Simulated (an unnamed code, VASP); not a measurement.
# TlBr in two plane-wave programs, part 2 of 2

Wanted: the spread between two codes on one cell, functional and k mesh. The cell is taken from a series of VASP runs on this material, whose earlier steps may have relaxed, scaled or displaced it; both programs get it as it stands.

VASP 6.6.1 and the unnamed code.

So far: Set-up; the unnamed code: band structure, HSE06; VASP: band structure, HSE06.

## 3. VASP: band structure, HSE06 (continued)

Level of this step: HSE06; plane waves and PAW (Tl_d, Br) (VASP).

Numbers of over 12 decimals in the logs are rounded to 6 here.

From OUTCAR (step 3):

```text
ion  position               nearest neighbor table
   1  0.000  0.000  0.000-   2 3.45   2 3.45   2 3.45   2 3.45   2 3.45   2 3.45   2 3.45   2 3.45

  LATTYP: Found a simple cubic cell.
 ALAT       =     3.9800000000

 Subroutine GETGRP returns: Found 48 space group operations
 (whereof 48 operations were pure point group operations)

The static configuration has the point symmetry O_h .

 Found     10 irreducible k-points:

   k-points           NKPTS =     10   k-points in BZ     NKDIM =     64   number of bands    NBANDS=     16

   dimension x,y,z NGX =    28 NGY =   28 NGZ =   28
   dimension x,y,z NGXF=    56 NGYF=   56 NGZF=   56

   ENCUT  =  400.0 eV  29.40 Ry    5.42 a.u.   6.49  6.49  6.49*2*pi/ulx,y,z

   NELECT =      20.0000    total number of electrons

 k-points in reciprocal lattice and weights: Automatic mesh
   0.00000000  0.00000000  0.00000000       0.016
   0.25000000  0.00000000  0.00000000       0.094
   0.50000000  0.00000000  0.00000000       0.047
   0.25000000  0.25000000  0.00000000       0.188
   0.50000000  0.25000000  0.00000000       0.188
   0.50000000  0.50000000  0.00000000       0.047
   0.25000000  0.25000000  0.25000000       0.125
   0.50000000  0.25000000  0.25000000       0.188
   0.50000000  0.50000000  0.25000000       0.094
   0.50000000  0.50000000  0.50000000       0.016

  exchange ACFDT corr.  =         0.00000000  see jH, gK, PRB 81, 115126

 average (electrostatic) potential at core
       1 -80.0836       2 -58.2732

 E-fermi :   1.9764

 k-point     1 :       0.0000    0.0000    0.0000
  band No.  band energies     occupation
    ...
      6      -9.3990      2.00000
      7      -2.9551      2.00000
      8       0.2670      2.00000
      9       0.2670      2.00000
     10       0.2670      2.00000
     11       9.7284      0.00000
     12       9.7284      0.00000
     13      10.1954      0.00000
     14      10.1954      0.00000
     15      10.1954      0.00000
    ...

 k-point     2 :       0.2500    0.0000    0.0000
  band No.  band energies     occupation
    ...
      6      -9.3963      2.00000
      7      -3.5771      2.00000
      8       0.5157      2.00000
      9       0.5157      2.00000
     10       0.8312      2.00000
     11       6.7818      0.00000
     12       9.3719      0.00000
     13       9.3719      0.00000
     14      10.1278      0.00000
     15      12.4439      0.00000
    ...

 k-point     3 :       0.5000    0.0000    0.0000
  band No.  band energies     occupation
    ...
      6      -9.3937      2.00000
      7      -4.1361      2.00000
      8       0.7914      2.00000
      9       0.7914      2.00000
     10       1.8766      2.00000
     11       4.4456      0.00000
     12       8.5863      0.00000
     13       8.5863      0.00000
     14      10.7901      0.00000
     15      13.2492      0.00000
    ...

  Total        0.3675056      0.3675056      0.3675056      0.0000000      0.0000000     -0.0000000
  in kB        9.3395375      9.3395375      9.3395375      0.0000000      0.0000000     -0.0000000
  external PRESSURE =       9.3395375 kB  Pullay stress =       0.0000000 kB

  energy-cutoff  :      400.00
  volume of cell :       63.04
      direct lattice vectors                 reciprocal lattice vectors
     3.980000000  0.000000000  0.000000000     0.251256281  0.000000000  0.000000000
     0.000000000  3.980000000  0.000000000     0.000000000  0.251256281  0.000000000
     0.000000000  0.000000000  3.980000000     0.000000000  0.000000000  0.251256281

 POSITION                                       TOTAL-FORCE (eV/Angst)
 -----------------------------------------------------------------------------------
      0.00000      0.00000      0.00000         0.000000      0.000000      0.000000
      1.99000      1.99000      1.99000         0.000000      0.000000      0.000000
 -----------------------------------------------------------------------------------
    total drift:                               -0.000001     -0.000001     -0.000001

  FREE ENERGIE OF THE ION-ELECTRON SYSTEM (eV)
  ---------------------------------------------------
  free  energy   TOTEN  =        -6.5985397604 eV

  energy  without entropy=       -6.5985397604  energy(sigma->0) =       -6.59853976

 total charge
# of ion       s       p       d       tot
------------------------------------------
    1        1.339   0.110   9.688  11.136
    2        1.607   3.276   0.006   4.889
--------------------------------------------------
tot          2.946   3.385   9.694  16.025

[... 3 further parts left out ...]
```

The run ends at a pressure of 0.93 GPa.

## 4. Comparison

Known differences besides the potentials themselves: exact exchange at q = 0 is treated differently, which shows on coarse meshes; VASP keeps PBE cores, the unnamed code makes them for the functional; the cutoff is 420 eV in the unnamed code and 400 eV in VASP; VASP takes a coarser grid for exact exchange (PRECFOCK = Fast). Total energies have different zeros and are not compared.

Compared:

```tsv
quantity	unnamed code	VASP	difference
pressure (GPa)	1.03	0.93	+0.09
gap over the path points (eV)	2.563	2.569	-0.006
```

Levels at points of the path, from each program's valence-band top (eV; 4 filled, then empty):

```tsv
k (reciprocal lattice)	unnamed code	VASP
0.000 0.000 0.000	-4.83 -1.61 -1.61 -1.61 7.84 7.84 8.30	-4.83 -1.61 -1.61 -1.61 7.85 7.85 8.32
0.000 0.286 0.000	-5.59 -1.31 -1.31 -0.88 4.41 7.30 7.30	-5.58 -1.30 -1.30 -0.88 4.41 7.32 7.32
0.000 0.500 0.000	-6.02 -1.09 -1.09 0.00 2.56 6.69 6.69	-6.01 -1.08 -1.08 0.00 2.57 6.71 6.71
0.286 0.500 0.000	-5.22 -2.66 -1.53 -1.03 4.47 5.92 7.56	-5.21 -2.65 -1.53 -1.02 4.48 5.93 7.58
0.429 0.429 0.000	-4.45 -3.27 -2.56 -1.00 5.36 5.80 8.20	-4.45 -3.27 -2.55 -1.00 5.37 5.82 8.22
0.143 0.143 0.000	-5.18 -1.99 -1.44 -0.88 5.96 6.91 7.82	-5.18 -1.98 -1.44 -0.88 5.96 6.92 7.83
0.071 0.071 0.071	-4.99 -1.69 -1.69 -1.22 7.31 7.37 7.37	-4.99 -1.69 -1.69 -1.22 7.32 7.38 7.38
0.357 0.357 0.357	-4.05 -2.33 -2.33 -1.80 3.77 3.77 5.19	-4.05 -2.33 -2.33 -1.79 3.79 3.79 5.20
0.357 0.500 0.357	-3.67 -2.49 -2.16 -2.12 3.31 3.71 4.60	-3.66 -2.48 -2.16 -2.12 3.33 3.72 4.62
0.071 0.500 0.071	-5.92 -1.34 -1.17 -0.21 2.93 6.32 6.96	-5.91 -1.34 -1.16 -0.21 2.94 6.33 6.98
```

Among the levels compared at these points, filled levels agree within 8 meV and empty ones within 16 meV. The unnamed code's pressure holds a Pulay correction of 0.05 GPa; VASP's holds none.

## 5. Outcome

| Quantity | Value |
| --- | --- |
| difference in gap over the path points (band structure, HSE06) | -0.0062 eV |

**Reading.** The difference in gap over the path points is -0.0062 eV (band structure, HSE06), within the 0.08 eV picked in this series as the mark of a large difference. How closely two codes agree says nothing of how well the functional describes the real material.

Run times and hardware (SCF and bands, HSE06, TlBr, 2 atoms, k-mesh 4×4×4), on shared hosts:

| program | cutoff | hardware | wall time |
| --- | --- | --- | --- |
| VASP | 400 eV | 4 MPI ranks of AMD EPYC 7R43 (Zen 3) | not given |
| unnamed code | 420 eV | 4 threads of Arm Neoverse V2 | 18 s |

[Lines on the potential files, build, host, timing and source positions are cut from VASP's logs without a mark.]

[Logs are printed without paths, hosts, clocks, repeated set-up lines and the standing remarks that a program may print on its own settings, such as how far it seeks lower states.]

[Hosts, paths, dates, database ids (printed as entryN), source tags and the programs' standing remarks are cut or masked in the printed files.]
